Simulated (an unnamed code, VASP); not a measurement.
# Cross-check of SrMn2As2 between VASP and the unnamed code

Wanted: the spread between two codes on one cell, functional and k mesh.

Main program and level: unnamed code; plane waves, with VASP 6.6.1 beside it; single point at HSE06.

## Step 1: The structure

Symmetry: P-3m1, No. 164, trigonal system. Conventional cell: a = 4.076 Å, b = 4.076 Å, c = 7.351 Å, α = 90.00°, β = 90.00°, γ = 120.00°. Nearest to Sr lie 6 As at 3.14 Å. Nearest to As lie 4 Mn at 2.43 to 2.48 Å and 3 Sr at 3.14 Å. Nearest to Mn lie 4 As at 2.43 to 2.48 Å. Farther neighbours are not listed.

As a file:

```cif
data_structure
_symmetry_space_group_name_H-M 'P-3m1'
_symmetry_Int_Tables_number 164
_cell_length_a 4.0763
_cell_length_b 4.0763
_cell_length_c 7.3515
_cell_angle_alpha 90.000
_cell_angle_beta 90.000
_cell_angle_gamma 120.000
_cell_volume 105.79
loop_
_atom_site_label
_atom_site_type_symbol
_atom_site_symmetry_multiplicity
_atom_site_Wyckoff_symbol
_atom_site_fract_x
_atom_site_fract_y
_atom_site_fract_z
_atom_site_occupancy
Sr1 Sr 1 a 0.00000 0.00000 0.00000 1
As1 As 2 d 0.33333 0.66667 0.28204 1
Mn1 Mn 2 d 0.33333 0.66667 0.61232 1
```

## Step 2: VASP: single point, HSE06

A single point gives forces, pressure and levels at one fixed geometry, so differences don't come from the geometry; what else differs is listed under the comparison.

Lines of VASP's logs that name or quote its potential files are left out.

Contents of INCAR:

```
SYSTEM = SrMn2As2
PREC = Accurate
ENCUT = 400
EDIFF = 1E-06
NELM = 150
ISMEAR = 1
SIGMA = 0.1
LREAL = .FALSE.
ALGO = Normal
LHFCALC = .TRUE.
AEXX = 0.25
GGA = PE
HFSCREEN = 0.2
LASPH = .TRUE.
NBANDS = 31
ISPIN = 2
MAGMOM = 0 0 0 4 -4
LMAXMIX = 4
PRECFOCK = Fast
LORBIT = 11
LWAVE = .FALSE.
LCHARG = .FALSE.
KPAR = 4
```

Contents of POSCAR:

```
SrMn2As2
1.0
    4.0763099881      0.0000000000      0.0000000000
   -2.0381549941      3.5301880034      0.0000000000
    0.0000000000      0.0000000000      7.3514670000
Sr As Mn
1 2 2
Direct
    0.0000000000      0.0000000000      0.0000000000
    0.3333333333      0.6666666667      0.2820430000
    0.6666666667      0.3333333333      0.7179570000
    0.3333333333      0.6666666667      0.6123170000
    0.6666666667      0.3333333333      0.3876830000
```

Contents of KPOINTS:

```
Automatic mesh
0
Gamma
5 5 3
0 0 0
```

The projector-augmented-wave data sets are Sr_sv, As and Mn_pv (PBE family, release 64).

Started as:

```sh
$ mpirun -np 4 vasp_std
```

Numbers of over 12 decimals in the logs are rounded to 6 here.

The program printed:

```text
[banner, memory and clock lines left out]
running    4 mpi-ranks, on    1 nodes
 distrk:  each k-point on    1 cores,    4 groups
 distr:  one band on    1 cores,    1 groups

 POSCAR found type information on POSCAR SrAsMn
 POSCAR found :  3 types and       5 ions
 LDA part: xc-table for (Slater+PW92), standard interpolation
 found WAVECAR, reading the header
 POSCAR, INCAR and KPOINTS ok, starting setup
 FFT: planning ... GRIDC
 FFT: planning ... GRID_SOFT
 FFT: planning ... GRID
 reading WAVECAR
 the WAVECAR file was read successfully
 initial charge from wavefunction
 entering main loop
       N       E                     dE             d eps       ncg     rms          rms(c)
DAV:   1    -0.425151689049E+02   -0.42515E+02   -0.26517E+00  1818   0.188E+01    0.781E+00
DAV:   2    -0.430489235325E+02   -0.53375E+00   -0.12020E+00  1869   0.928E+00    0.553E+00
DAV:   3    -0.431070624386E+02   -0.58139E-01   -0.27084E-01  1789   0.305E+00    0.348E+00
DAV:   4    -0.431053437386E+02    0.17187E-02   -0.33651E-02  1883   0.105E+00    0.205E+00
DAV:   5    -0.431053762117E+02   -0.32473E-04   -0.98091E-03  1728   0.575E-01    0.118E+00
DAV:   6    -0.431053127274E+02    0.63484E-04   -0.12630E-03  1947   0.201E-01    0.679E-01
DAV:   7    -0.431052334743E+02    0.79253E-04   -0.27307E-04  1822   0.124E-01    0.393E-01
DAV:   8    -0.431051985099E+02    0.34964E-04   -0.63448E-05  2007   0.457E-02    0.223E-01
DAV:   9    -0.431051873806E+02    0.11129E-04   -0.16538E-05  1893   0.223E-02    0.129E-01
DAV:  10    -0.431051849915E+02    0.23891E-05   -0.39894E-06  1636   0.116E-02    0.745E-02
DAV:  11    -0.431051843420E+02    0.64947E-06   -0.12123E-06  1251   0.815E-03
   1 F= -.43105184E+02 E0= -.43105244E+02  d E =0.179448E-03  mag=     0.0000
```

OUTCAR, selected parts (step 2):

```text
ion  position               nearest neighbor table
   1  0.000  0.000  0.000-   2 3.14   3 3.14   3 3.14   2 3.14   3 3.14   2 3.14   4 3.70   5 3.70
                             5 3.70   4 3.70   4 3.70   5 3.70
   2  0.333  0.667  0.282-   4 2.43   5 2.48   5 2.48   5 2.48   1 3.14   1 3.14   1 3.14
   3  0.667  0.333  0.718-   5 2.43   4 2.48   4 2.48   4 2.48   1 3.14   1 3.14   1 3.14
   4  0.333  0.667  0.612-   2 2.43   3 2.48   3 2.48   3 2.48   5 2.88   5 2.88   5 2.88   1 3.70
                             1 3.70   1 3.70
   5  0.667  0.333  0.388-   3 2.43   2 2.48   2 2.48   2 2.48   4 2.88   4 2.88   4 2.88   1 3.70
                             1 3.70   1 3.70

  LATTYP: Found a hexagonal cell.
 ALAT       =     4.0763099881
 C/A-ratio  =     1.8034612239

 Subroutine GETGRP returns: Found 12 space group operations
 (whereof 12 operations were pure point group operations)

The static configuration has the point symmetry D_3d.

 Found     12 irreducible k-points:

   k-points           NKPTS =     12   k-points in BZ     NKDIM =     75   number of bands    NBANDS=     31

   dimension x,y,z NGX =    28 NGY =   28 NGZ =   48
   dimension x,y,z NGXF=    56 NGYF=   56 NGZF=   96

   ENCUT  =  400.0 eV  29.40 Ry    5.42 a.u.   6.65  6.65 11.99*2*pi/ulx,y,z

   NELECT =      46.0000    total number of electrons

 k-points in reciprocal lattice and weights: Automatic mesh
   0.00000000  0.00000000  0.00000000       0.013
   0.20000000  0.00000000  0.00000000       0.080
   0.40000000  0.00000000  0.00000000       0.080
   0.20000000  0.20000000  0.00000000       0.080
   0.40000000  0.20000000  0.00000000       0.080
   0.00000000  0.00000000  0.33333333       0.027
   0.20000000  0.00000000  0.33333333       0.080
   0.00000000  0.20000000  0.33333333       0.080
   0.40000000  0.00000000  0.33333333       0.080
   0.00000000  0.40000000  0.33333333       0.080
   0.20000000  0.20000000  0.33333333       0.160
   0.40000000  0.20000000  0.33333333       0.160

  exchange ACFDT corr.  =         0.00000000  see jH, gK, PRB 81, 115126

 average (electrostatic) potential at core
       1 -31.7581       2 -44.8499       3 -44.8499       4 -63.0551       5 -63.0551

 E-fermi :   5.3933

 spin component 1
 k-point     1 :       0.0000    0.0000    0.0000
  band No.  band energies     occupation
    ...
     19       2.8936      1.00000
     20       2.8936      1.00000
     21       4.0630      1.00000
     22       5.3103      0.99749
     23       5.3103      0.99748
     24       6.8703     -0.00000
     25       7.4422      0.00000
     26       7.4422      0.00000
     27       7.9233      0.00000
     28       8.7383      0.00000
    ...

 k-point     2 :       0.2000    0.0000    0.0000
  band No.  band energies     occupation
    ...
     19       1.9826      1.00000
     20       2.8358      1.00000
     21       3.3027      1.00000
     22       3.8773      1.00000
     23       4.5165      1.00000
     24       6.4140     -0.00000
     25       7.6668      0.00000
     26       7.7125      0.00000
     27       8.2256      0.00000
     28       8.8562      0.00000
    ...

 k-point     3 :       0.4000    0.0000    0.0000
  band No.  band energies     occupation
    ...
     19       1.2655      1.00000
     20       1.9525      1.00000
     21       2.7087      1.00000
     22       3.0913      1.00000
     23       3.5087      1.00000
     24       5.7990     -0.00000
     25       7.5000      0.00000
     26       7.7916      0.00000
     27       8.0221      0.00000
     28       8.5120      0.00000
    ...

 k-point     4 :       0.2000    0.2000    0.0000
  band No.  band energies     occupation
    ...
     19       1.4327      1.00000
     20       1.8725      1.00000
     21       2.4128      1.00000
     22       2.9986      1.00000
     23       3.6757      1.00000
     24       6.3421     -0.00000
     25       7.6839      0.00000
     26       7.7345      0.00000
     27       7.9120      0.00000
     28       8.5456      0.00000
    ...

 k-point     5 :       0.4000    0.2000    0.0000
  band No.  band energies     occupation
    ...
     19       1.1660      1.00000
     20       1.7206      1.00000
     21       2.2781      1.00000
     22       2.6814      1.00000
     23       2.9444      1.00000
     24       6.4087     -0.00000
     25       7.3444     -0.00000
     26       7.5836      0.00000
     27       8.0680      0.00000
     28       8.4045      0.00000
    ...

 k-point     6 :       0.0000    0.0000    0.3333
  band No.  band energies     occupation
    ...
     19       2.9601      1.00000
     20       2.9601      1.00000
     21       3.0819      1.00000
     22       5.1452      1.00126
     23       5.1452      1.00126
     24       7.0654     -0.00000
     25       7.5264      0.00000
     26       7.5264      0.00000
     27       8.5564      0.00000
     28       8.9025      0.00000
    ...

  energy-cutoff  :      400.00
  volume of cell :      105.79
      direct lattice vectors                 reciprocal lattice vectors
     4.076309988  0.000000000  0.000000000     0.245319910  0.141635516  0.000000000
    -2.038154994  3.530188003  0.000000000     0.000000000  0.283271032  0.000000000
     0.000000000  0.000000000  7.351467000     0.000000000  0.000000000  0.136027272

 POSITION                                       TOTAL-FORCE (eV/Angst)
 -----------------------------------------------------------------------------------
      0.00000      0.00000      0.00000        -0.000000      0.000000     -0.000000
     -0.00000      2.35346      2.07343        -0.000000     -0.000000     -1.442036
      2.03815      1.17673      5.27804        -0.000000      0.000000      1.442036
     -0.00000      2.35346      4.50143         0.000000     -0.000000      0.302965
      2.03815      1.17673      2.85004        -0.000000      0.000000     -0.302965
 -----------------------------------------------------------------------------------
    total drift:                               -0.000003      0.000001     -0.000000

  FREE ENERGIE OF THE ION-ELECTRON SYSTEM (eV)
  ---------------------------------------------------
  free  energy   TOTEN  =       -43.1051843420 eV

  energy  without entropy=      -43.1053637895  energy(sigma->0) =      -43.10524416

 total charge
# of ion       s       p       d       tot
------------------------------------------
    1        2.014   5.827   0.215   8.055
    2        1.210   1.768   0.030   3.008
    3        1.210   1.768   0.030   3.008
    4        0.309   6.292   4.934  11.535
    5        0.309   6.292   4.934  11.535
--------------------------------------------------
tot          5.052  21.947  10.143  37.142

 magnetization (x)
# of ion       s       p       d       tot
------------------------------------------
    1        0.000   0.000   0.000   0.000
    2        0.001   0.014  -0.009   0.006
    3       -0.001  -0.014   0.009  -0.006
    4        0.049   0.070   4.083   4.202
    5       -0.049  -0.070  -4.083  -4.202
--------------------------------------------------
tot          0.000   0.000  -0.000  -0.000

[... 1 further part left out ...]
```

The magnetic state follows from one typed start and may not be the lowest. Methfessel-Paxton smearing is not meant for a cell with a gap.

[end of part 1 of 2]

[Lines on the potential files, build, host, timing and source positions are cut from VASP's logs without a mark.]

[Logs are printed without paths, hosts, clocks, repeated set-up lines and the standing remarks that a program may print on its own settings, such as how far it seeks lower states.]

[Hosts, paths, dates, database ids (printed as entryN), source tags and the programs' standing remarks are cut or masked in the printed files.]
